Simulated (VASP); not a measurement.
**VSe2: structure and properties in VASP**

Aim: relax VSe2 with r2SCAN, compute its properties on that cell and hold them against experiment. The steps: full relaxation (r2SCAN), second relaxation, single point with fields (r2SCAN), band structure (r2SCAN), total and projected DOS (r2SCAN), vibrations at Γ (r2SCAN), independent-particle dielectric function (r2SCAN), volume scan with r2SCAN and fit for r2SCAN. The start is a cell from a database of measured crystal structures.

Program: VASP 6.6.1. Level of theory: r2SCAN, spin-polarised from a ferromagnetic start (one magnetic atom a cell); plane waves and PAW (V_sv, Se), in the first sound run; inputs show where later runs differ. Results are calculated unless marked as measured.

The experiments to compare with:

For VSe2, 1T (parent compound made from the elements at 600 C), “Transport and Magnetic properties of Fe1/3VSe2” (2008, arxiv:0808.1334) gives, by powder XRD, Rietveld refinement: lattice constant a (hexagonal a) 3.356 Å; lattice constant c (hexagonal c) 6.104 Å.

Report form: the programs' logs are mostly left out.

The database entry behind the starting cell differs from later determinations by our own check (c about 0.5 % long), so it need not match the best structure at ambient conditions.

### 1. Set-up

Before any relaxation, the start is as follows. Symmetry: P-3m1, No. 164, trigonal system. The conventional cell has a = 3.355 Å, b = 3.355 Å, c = 6.134 Å, α = 90.00°, β = 90.00°, γ = 120.00°. Nearest to V lie 6 Se at 2.47 Å. Nearest to Se lie 3 V at 2.47 Å. Farther neighbours and most contacts between anions are not listed.

As a file:

```xyz
3
Lattice="3.3550 0.0000 0.0000 -1.6775 2.9055 0.0000 0.0000 0.0000 6.1340" Properties=species:S:1:pos:R:3 pbc="T T T"
V     0.0000    0.0000    0.0000
Se    0.0000    1.9370    1.5335
Se    1.6775    0.9685    4.6005
```

### 2. Full relaxation (r2SCAN)

Properties are meant for the cell that this level of theory prefers, so cell and atoms are relaxed first (ISIF = 3) until forces and stress are small; EDIFFG sets the threshold. r2SCAN adds the kinetic-energy density, costs more than a GGA and is run with LASPH.

File INCAR:

```
SYSTEM = VSe2
PREC = Accurate
ENCUT = 400
EDIFF = 1E-06
NELM = 100
ISMEAR = 0
SIGMA = 0.05
LREAL = .FALSE.
ALGO = Normal
METAGGA = R2SCAN
LASPH = .TRUE.
NBANDS = 20
ISPIN = 2
MAGMOM = 2 0 0
LMAXMIX = 4
LORBIT = 11
LWAVE = .FALSE.
LCHARG = .FALSE.
KPAR = 2
IBRION = 2
NSW = 60
ISIF = 3
EDIFFG = -0.01
```

File POSCAR:

```
VSe2
1.0
    3.3550000000      0.0000000000      0.0000000000
   -1.6775000000      2.9055152297      0.0000000000
    0.0000000000      0.0000000000      6.1340000000
V Se
1 2
Direct
    0.0000000000      0.0000000000      0.0000000000
    0.3333333333      0.6666666667      0.2500000000
    0.6666666667      0.3333333333      0.7500000000
```

File KPOINTS:

```
Automatic mesh
0
Gamma
8 8 4
0 0 0
```

PAW data sets: V_sv and Se (PBE family, release 64).

Run with:

```
$ mpirun -np 2 vasp_std
```

Elapsed: 8.8 min, on 2 MPI ranks of Intel Xeon 6975P-C (Granite Rapids), shared host; peak memory 0.41 GiB.

The cell holds one magnetic atom, so no antiferromagnetic order fits into it. The k-mesh is coarse for a metal. The bonds form layers, held to each other by dispersion, which r2SCAN holds only at short range, so the spacing between them may come out too wide. The PAW data sets were made with PBE, which is usual practice but a small mismatch for other functionals. The run keeps the 12 symmetry operations of its start, so it cannot find a distortion of lower symmetry.

Relaxation path:

```
step  energy less that of the first step (eV)  largest force (eV/Å)  pressure (GPa)  volume (Å³)
   1                                   0.0000                0.1760            3.67        59.79
   2                                  -0.0085                0.5289           -2.59        63.84
   3                                  -0.0256                0.2283            0.02        61.97
   4                                  -0.0308                0.1287            0.01        62.33
   5                                  -0.0320                0.0423            0.00        62.63
   6                                  -0.0320                0.0516            0.00        62.60
   7                                  -0.0325                0.0317            0.12        62.62
   8                                  -0.0333                0.0295            0.50        62.68
   9                                  -0.0335                0.0245            0.45        62.75
  10                                  -0.0341                0.0081            0.31        62.94
  11                                  -0.0347                0.0243            0.05        63.33
  12                                  -0.0344                0.0900           -0.45        64.10
  13                                  -0.0349                0.0463           -0.13        63.59
  14                                  -0.0350                0.0367           -0.09        63.65
  15                                  -0.0351                0.0135            0.00        63.81
  16                                  -0.0351                0.0081            0.03        63.84
```

```csv
"conventional cell, symmetrised",before,after,change
a (Å),3.355,3.418,+1.9 %
b (Å),3.355,3.418,+1.9 %
c (Å),6.134,6.311,+2.9 %
volume (Å³/atom),19.93,21.28,+6.8 %
```

The atoms that moved most (Å, as changes of fractional coordinates times the final cell):

```csv
atom,dx,dy,dz,length
Se2,0.000,0.000,-0.047,0.047
Se3,0.000,0.000,0.047,0.047
```

The relaxed structure:

```cif
data_structure
_symmetry_space_group_name_H-M 'P 1'
_symmetry_Int_Tables_number 1
_cell_length_a 3.4178
_cell_length_b 3.4178
_cell_length_c 6.3110
_cell_angle_alpha 90.000
_cell_angle_beta 90.000
_cell_angle_gamma 120.000
_cell_volume 63.84
loop_
_atom_site_label
_atom_site_type_symbol
_atom_site_fract_x
_atom_site_fract_y
_atom_site_fract_z
_atom_site_occupancy
V1 V 0.00000 0.00000 0.00000 1
Se2 Se 0.33333 0.66667 0.24253 1
Se3 Se 0.66667 0.33333 0.75747 1
```

Numbers from this step:

```
electrons                                         : 25
bands                                             : 20
irreducible k-points                              : 35
symmetry operations                               : 12
free energy (TOTEN)                               : -45.27 eV
energy at zero smearing                           : -45.27 eV
Fermi energy                                      : 4.557 eV
pressure                                          : 0.02811 GPa
moment of the cell, from the last line of the log : 1.062 μB
metallic                                          : yes
SCF cycles over all ionic steps                   : 200
```

Spin moment in the PAW sphere by atom:

```
atom  spin moment in the PAW sphere (μB)
  V1                                1.33
 Se2                               -0.15
 Se3                               -0.15
```

It ends with a largest force of 0.008 eV/Å and a pressure of 0.03 GPa. The volume lies +6.8 % from that of the database's start.

### 3. Second relaxation

The basis stayed that of the start cell while the cell moved. A rerun from the cell reached resets it; the error of the finite cutoff stays.

INCAR is that of step 2.

File POSCAR:

```
VSe2
1.0
    3.4177643845      0.0000000000      0.0000000000
   -1.7088821922      2.9598707811      0.0000000000
    0.0000000000      0.0000000000      6.3109671920
V Se
1 2
Direct
    0.0000000000      0.0000000000      0.0000000000
    0.3333333333      0.6666666667      0.2425331786
    0.6666666667      0.3333333333      0.7574668214
```

KPOINTS is that of step 2.

Run with:

```
$ mpirun -np 2 vasp_std
```

It took 63 s on 2 MPI ranks; peak memory 0.4 GiB.

Little changed from the start: no atom moved by 0.005 Å and no cell edge by 0.1 %.

This step gave:

| Quantity | Value |
| --- | --- |
| free energy (TOTEN) | -45.28 eV |
| energy at zero smearing | -45.28 eV |
| Fermi energy | 4.556 eV |
| pressure | 0.03344 GPa |
| SCF cycles over all ionic steps | 24 |

It ends with a largest force of 0.007 eV/Å and a pressure of 0.03 GPa. The volume moved by under 0.01 %: the run met its threshold at the first step.

### 4. Single point with fields (r2SCAN)

A single point on the relaxed cell gives a clean self-consistent state, with density, ELF and potential written out.

Changes to INCAR since step 3:

```diff
@@ -17,7 +17,5 @@
 LWAVE = .FALSE.
-LCHARG = .FALSE.
-KPAR = 2
-IBRION = 2
-NSW = 60
-ISIF = 3
-EDIFFG = -0.01
+LCHARG = .TRUE.
+ISIF = 2
+LELF = .TRUE.
+LVHAR = .TRUE.
```

POSCAR is that of step 3.

KPOINTS is that of step 3.

Run with:

```
$ mpirun -np 2 vasp_std
```

Run time: 62 s. Hardware: 2 MPI ranks; peak memory 0.33 GiB; 2 min of CPU time.

With spin, VASP writes an ELF for each channel.

Numbers from this step:

```
SCF cycles : 24
```

Valence electrons inside each PAW sphere by angular momentum. Sphere charges, by row:

| atom | s (e) | p (e) | d (e) | tot (e) |
| --- | --- | --- | --- | --- |
| V1 | 2.233 | 6.209 | 2.964 | 11.4 |
| Se2 | 1.477 | 2.382 | 0.044 | 3.903 |
| Se3 | 1.477 | 2.382 | 0.044 | 3.903 |

Spin density in the ac plane at fractional y = 0.000, with atoms of V within 0.2 Å of it.

Values in e/Å³, 24 rows by 14 columns, each cell a mean:
```
1.2 0.9 0.4 0.2 0.1 0.0 0.0 0.0 0.0 0.0 0.1 0.2 0.5 1.0
0.7 0.5 0.2 0.1 0.0 0.0 0.0 0.0 0.0 0.0 0.0 0.1 0.3 0.6
0.3 0.2 0.1 0.1 0.0 0.0 0.0 0.0 0.0 0.0 0.0 0.1 0.1 0.2
0.1 0.1 0.1 0.0 0.0 0.0 0.0 0.0 0.0 0.0 0.0 0.0 0.1 0.1
0.0 0.0 0.0 0.0 0.0 0.0 0.0 0.0 0.0 0.0 0.0 0.0 0.0 0.0
0.0 0.0 0.0 0.0 0.0 0.0 0.0 0.0 0.0 0.0 0.0 0.0 0.0 0.0
0.0 0.0 0.0 0.0 0.0 0.0 0.0 0.0 0.0 0.0 0.0 0.0 0.0 0.0
0.0 0.0 0.0 0.0 0.0 0.0 0.0 0.0 0.0 0.0 0.0 0.0 0.0 0.0
0.0 0.0 0.0 0.0 0.0 0.0 0.0 0.0 0.0 0.0 0.0 0.0 0.0 0.0
0.0 0.0 0.0 0.0 0.0 0.0 0.0 0.0 0.0 0.0 0.0 0.0 0.0 0.0
0.0 0.0 0.0 0.0 0.0 0.0 0.0 0.0 0.0 0.0 0.0 0.0 0.0 0.0
0.0 0.0 0.0 0.0 0.0 0.0 0.0 0.0 0.0 0.0 0.0 0.0 0.0 0.0
0.0 0.0 0.0 0.0 0.0 0.0 0.0 0.0 0.0 0.0 0.0 0.0 0.0 0.0
0.0 0.0 0.0 0.0 0.0 0.0 0.0 0.0 0.0 0.0 0.0 0.0 0.0 0.0
0.0 0.0 0.0 0.0 0.0 0.0 0.0 0.0 0.0 0.0 0.0 0.0 0.0 0.0
0.0 0.0 0.0 0.0 0.0 0.0 0.0 0.0 0.0 0.0 0.0 0.0 0.0 0.0
0.0 0.0 0.0 0.0 0.0 0.0 0.0 0.0 0.0 0.0 0.0 0.0 0.0 0.0
0.0 0.0 0.0 0.0 0.0 0.0 0.0 0.0 0.0 0.0 0.0 0.0 0.0 0.0
0.0 0.0 0.0 0.0 0.0 0.0 0.0 0.0 0.0 0.0 0.0 0.0 0.0 0.0
0.1 0.1 0.0 0.0 0.0 0.0 0.0 0.0 0.0 0.0 0.0 0.0 0.1 0.1
0.2 0.1 0.1 0.0 0.0 0.0 0.0 0.0 0.0 0.0 0.0 0.1 0.1 0.2
0.6 0.4 0.2 0.1 0.0 0.0 0.0 0.0 0.0 0.0 0.0 0.1 0.2 0.5
1.1 0.8 0.4 0.1 0.1 0.0 0.0 0.0 0.0 0.0 0.1 0.2 0.5 0.9
1.5 1.1 0.6 0.2 0.1 0.0 0.0 0.0 0.0 0.0 0.1 0.3 0.7 1.2
```
Columns run along a (3.4 Å), rows up along c (6.3 Å). Atoms in or near the plane, at fractional coordinates: V at (0.00, 0.00).

Electrostatic potential energy in the ac plane at fractional y = 0.000, with atoms of V within 0.2 Å of it. With pseudopotentials it is smooth inside the atoms' cores, unlike the true potential.

Values in eV, 24 rows by 14 columns, each cell a mean:
```
-56 -55 -46 -26  -8  -1   1   1   0  -2 -11 -32 -48 -55
-50 -46 -34 -17  -4  -1   1   1   0  -1  -6 -21 -37 -47
-31 -27 -17  -6  -2  -1   0   0   0  -1  -3  -9 -19 -28
 -7  -5  -3  -1  -1  -2  -2  -3  -2  -2  -1  -2  -3  -6
  0   0   0   0  -1  -3  -4  -5  -4  -2  -1   0   0   0
  2   2   2   1  -1  -3  -5  -6  -5  -2   0   2   2   2
  4   4   3   2   0  -2  -3  -4  -3  -1   1   3   3   4
  4   4   4   3   2   0  -1  -2  -1   0   2   3   4   4
  5   5   4   4   3   2   1   1   1   2   3   4   4   5
  5   5   5   4   4   4   3   3   3   4   4   5   5   5
  5   5   5   5   5   4   4   4   4   4   5   5   5   5
  5   5   5   5   5   5   5   5   5   5   5   5   5   5
  5   5   5   5   5   4   4   4   4   5   5   5   5   5
  5   5   5   5   4   4   4   3   4   4   4   5   5   5
  5   5   4   4   3   3   2   2   2   3   4   4   4   5
  4   4   4   3   2   0  -1  -1  -1   1   2   3   4   4
  4   4   3   2   0  -1  -3  -4  -3  -1   1   3   3   4
  3   3   2   2  -1  -2  -5  -6  -4  -2   0   2   3   3
  0   0   1   0  -1  -2  -4  -5  -4  -2   0   1   1   0
 -5  -4  -2  -1  -1  -2  -3  -3  -3  -2  -1  -1  -2  -4
-23 -19 -11  -4  -2  -1  -1  -1  -1  -1  -2  -5 -13 -20
-47 -42 -31 -14  -3  -1   1   1   0  -1  -5 -19 -33 -44
-56 -54 -44 -25  -7  -1   1   1   0  -2 -10 -30 -47 -55
-56 -56 -49 -30  -9  -2   1   1   0  -2 -13 -35 -51 -56
```
Columns run along a (3.4 Å; values clipped at the 3rd and 97th percentile), rows up along c (6.3 Å). Atoms in or near the plane, at fractional coordinates: V at (0.00, 0.00).

Valence density in the ac plane at fractional y = 0.000, with atoms of V within 0.2 Å of it. It is the smooth field of the valence electrons, not physical close to the nuclei.

Ten steps, logarithmic in the rise over the least value, from '_' (0 e/Å³) to '@' (14 e/Å³), each cell a mean:
```
@@@@##==::..........::++##@@
%%##**--::::::::::::::==**##
++++--::::::::::::::::--==++
::::::::::::::::::::::::::::
......::::::------::::::....
........::::------::::......
____....::::::::::::::....__
______....::::::::::....____
________..............______
____________......__________
____________________________
____________________________
____________________________
______________..____________
________............________
______....::::::::......____
____....::::::::::::......__
........::::------::::......
......::::::------::::::....
::::::::::::::::::::::::::::
==----::::::::::::::::::----
####++--::::::::::::::==**##
@@%%##==::..........::++##@@
@@@@%%++::..........--**%%@@
```
Columns run along a (3.4 Å), rows up along c (6.3 Å). Atoms in or near the plane, at fractional coordinates: V at (0.00, 0.00).

In this run the pressure is 0.03 GPa, small enough to go on.

### 5. Band structure (r2SCAN)

This step: r2SCAN, spin-polarised from a ferromagnetic start; plane waves and PAW (V_sv, Se) (VASP 6.6.1).

The mesh alone shows little of the dispersion and can miss band extrema, so KPOINTS_OPT adds a path through the symmetry points after the self-consistent cycle.

File INCAR:

```
SYSTEM = VSe2
PREC = Accurate
ENCUT = 400
EDIFF = 1E-06
NELM = 100
ISMEAR = 0
SIGMA = 0.05
LREAL = .FALSE.
ALGO = Normal
METAGGA = R2SCAN
LASPH = .TRUE.
NBANDS = 27
ISPIN = 2
MAGMOM = 1.33 -0.149 -0.149
LMAXMIX = 4
LORBIT = 11
LWAVE = .FALSE.
LCHARG = .FALSE.
KPAR = 2
```

POSCAR is that of step 4.

KPOINTS is that of step 4.

File KPOINTS_OPT:

```
Line mode
16
Line-mode
Reciprocal
  0.00000000   0.00000000   0.00000000 GAMMA
  0.50000000   0.00000000   0.00000000 M

  0.50000000   0.00000000   0.00000000 M
  0.33333333   0.33333333   0.00000000 K

  0.33333333   0.33333333   0.00000000 K
  0.00000000   0.00000000   0.00000000 GAMMA

  0.00000000   0.00000000   0.00000000 GAMMA
  0.00000000   0.00000000   0.50000000 A

  0.00000000   0.00000000   0.50000000 A
  0.50000000   0.00000000   0.50000000 L

  0.50000000   0.00000000   0.50000000 L
  0.33333333   0.33333333   0.50000000 H

  0.33333333   0.33333333   0.50000000 H
  0.00000000   0.00000000   0.50000000 A

  0.50000000   0.00000000   0.50000000 L
  0.50000000   0.00000000   0.00000000 M

  0.33333333   0.33333333   0.00000000 K
  0.33333333   0.33333333   0.50000000 H
```

Run with:

```
$ mpirun -np 2 vasp_std
```

It took 2.3 min on 2 MPI ranks; peak memory 0.52 GiB.

Spin-orbit coupling is off here; it would split degenerate levels.

Numbers from this step:

- SCF cycles: 19
- bands: 27
- pressure: 0.01312 GPa
- moment of the cell, from the last line of the log: 1.063 μB

Spin up. Electronic bands along the path, in eV, zero at the Fermi level; # counts the bands kept:

| point | #4 | #5 | #6 | #7 | #8 | #9 | #10 | #11 |
| --- | --- | --- | --- | --- | --- | --- | --- | --- |
| Γ | -0.91 | -0.91 | -0.59 | -0.48 | 0.76 | 0.76 | 3.21 | 3.21 |
| 0.53 of the way | -2.63 | -1.51 | -1.25 | -0.85 | 0.36 | 0.54 | 2.54 | 3.00 |
| M | -2.87 | -2.83 | -1.29 | -1.03 | -0.02 | 0.47 | 2.68 | 3.08 |
| 0.53 of the way | -3.18 | -2.88 | -2.67 | -0.15 | 0.15 | 0.40 | 2.07 | 2.50 |
| K | -3.01 | -2.94 | -2.94 | -0.01 | 0.33 | 0.33 | 1.98 | 1.98 |
| 0.47 of the way | -2.74 | -2.50 | -1.35 | -0.63 | 0.39 | 0.63 | 1.96 | 3.02 |
| Γ | -0.91 | -0.91 | -0.59 | -0.48 | 0.76 | 0.76 | 3.21 | 3.21 |
| 0.47 of the way | -1.64 | -0.91 | -0.91 | -0.09 | 0.71 | 0.71 | 3.29 | 3.29 |
| A | -2.72 | -0.91 | -0.91 | 0.01 | 0.65 | 0.65 | 3.38 | 3.38 |
| 0.47 of the way | -2.63 | -1.74 | -1.46 | -0.76 | 0.72 | 0.77 | 1.90 | 2.86 |
| L | -2.95 | -1.75 | -1.29 | -1.08 | -0.02 | 0.47 | 2.74 | 3.23 |
| 0.53 of the way | -3.23 | -2.66 | -2.16 | -0.39 | 0.10 | 0.32 | 2.25 | 3.13 |
| H | -3.44 | -2.66 | -2.66 | -0.01 | 0.06 | 0.06 | 2.66 | 2.66 |
| 0.53 of the way | -2.49 | -2.36 | -1.55 | -0.56 | 0.37 | 0.82 | 2.22 | 2.24 |
| A | -2.72 | -0.91 | -0.91 | 0.01 | 0.65 | 0.65 | 3.38 | 3.38 |
| jump to L | -2.95 | -1.75 | -1.29 | -1.08 | -0.02 | 0.47 | 2.74 | 3.23 |
| 0.47 of the way | -2.91 | -2.26 | -1.17 | -1.11 | -0.02 | 0.47 | 2.89 | 2.98 |
| M | -2.87 | -2.83 | -1.29 | -1.03 | -0.02 | 0.47 | 2.68 | 3.08 |
| jump to K | -3.01 | -2.94 | -2.94 | -0.01 | 0.33 | 0.33 | 1.98 | 1.98 |
| 0.47 of the way | -3.19 | -2.81 | -2.81 | -0.01 | 0.20 | 0.20 | 2.27 | 2.27 |
| H | -3.44 | -2.66 | -2.66 | -0.01 | 0.06 | 0.06 | 2.66 | 2.66 |

Of the projections kept (V, Se), the largest for each band there; the rest of the weight can lie on other orbitals:

```
point       #4       #5       #6       #7       #8       #9      #10      #11
    Γ   V 0.97   V 0.97   V 0.92  Se 0.96  Se 0.97  Se 0.97  Se 0.53  Se 0.53
    M   V 0.61  Se 0.91  Se 0.92   V 0.83   V 0.99   V 0.96   V 0.78   V 0.57
    K  Se 0.88  Se 0.63  Se 0.63   V 0.96   V 0.86   V 0.86   V 0.81   V 0.81
    Γ   V 0.97   V 0.97   V 0.92  Se 0.96  Se 0.97  Se 0.97  Se 0.53  Se 0.53
    A   V 0.67   V 0.97   V 0.97   V 0.84  Se 0.97  Se 0.97  Se 0.53  Se 0.53
    L   V 0.59  Se 0.91   V 0.89  Se 0.91   V 0.99   V 0.96   V 0.60   V 0.73
```

Spin down. The electronic bands at the labelled points (eV, zero at the Fermi level; # counts the bands kept):

```csv
point,#3,#4,#5,#6,#7,#8,#9,#10
Γ,-2.37,-0.61,0.47,0.47,1.03,1.03,1.08,3.52
0.53 of the way,-3.34,-2.36,-1.18,-1.04,0.75,1.91,1.98,3.12
M,-3.00,-2.88,-2.51,-1.48,0.50,1.88,2.39,3.36
0.53 of the way,-3.17,-3.08,-2.77,-2.61,1.35,1.89,2.26,2.89
K,-4.44,-3.10,-2.81,-2.81,1.80,2.10,2.10,2.69
0.47 of the way,-3.72,-2.58,-2.15,-1.22,1.15,1.85,2.17,2.56
Γ,-2.37,-0.61,0.47,0.47,1.03,1.03,1.08,3.52
0.47 of the way,-2.36,-1.58,0.42,0.42,1.03,1.03,1.44,3.59
A,-2.35,-2.35,0.36,0.36,1.03,1.03,1.66,3.69
0.47 of the way,-2.74,-2.36,-1.75,-0.87,0.88,1.96,2.12,2.65
L,-3.07,-2.63,-1.82,-1.26,0.29,1.87,2.34,3.38
0.53 of the way,-3.24,-3.08,-2.51,-2.13,1.08,1.95,2.17,2.89
H,-4.42,-3.53,-2.50,-2.50,1.80,1.83,1.83,3.27
0.53 of the way,-3.03,-2.28,-1.90,-1.57,1.32,1.51,2.33,2.77
A,-2.35,-2.35,0.36,0.36,1.03,1.03,1.66,3.69
jump to L,-3.07,-2.63,-1.82,-1.26,0.29,1.87,2.34,3.38
0.47 of the way,-3.12,-2.58,-2.22,-1.36,0.40,1.87,2.37,3.51
M,-3.00,-2.88,-2.51,-1.48,0.50,1.88,2.39,3.36
jump to K,-4.44,-3.10,-2.81,-2.81,1.80,2.10,2.10,2.69
0.47 of the way,-4.54,-3.27,-2.67,-2.67,1.80,1.95,1.95,2.96
H,-4.42,-3.53,-2.50,-2.50,1.80,1.83,1.83,3.27
```

Of the projections kept (V, Se), the largest for each band there; the rest of the weight can lie on other orbitals:

```
point       #3       #4       #5       #6      #7      #8      #9     #10
    Γ   V 0.56  Se 0.97  Se 0.97  Se 0.97  V 0.97  V 0.97  V 0.92  V 0.56
    M  Se 0.60  Se 0.92  Se 0.52  Se 0.93  V 0.86  V 0.99  V 0.97  V 0.82
    K  Se 0.74  Se 0.90  Se 0.71  Se 0.71  V 0.97  V 0.89  V 0.89  V 0.85
    Γ   V 0.56  Se 0.97  Se 0.97  Se 0.97  V 0.97  V 0.97  V 0.92  V 0.56
    A   V 0.56   V 0.56  Se 0.97  Se 0.97  V 0.97  V 0.97  V 0.86  V 0.55
    L  Se 0.61  Se 0.54  Se 0.92  Se 0.92  V 0.90  V 0.99  V 0.97  V 0.71
```

There is no gap at this level.

[end of part 1 of 2]

[Lines on the potential files, build, host, timing and source positions are cut from VASP's logs without a mark.]

[Logs are printed without paths, hosts, clocks, repeated set-up lines and the standing remarks that a program may print on its own settings, such as how far it seeks lower states.]

[Hosts, paths, dates, database ids (printed as entryN), source tags and the programs' standing remarks are cut or masked in the printed files.]

[A measured line is paired with the nearest computed mode of its activity, which favours agreement.]

[In band tables of VASP the shares of atoms and orbitals are scaled to a sum of 1 inside the atoms' spheres.]
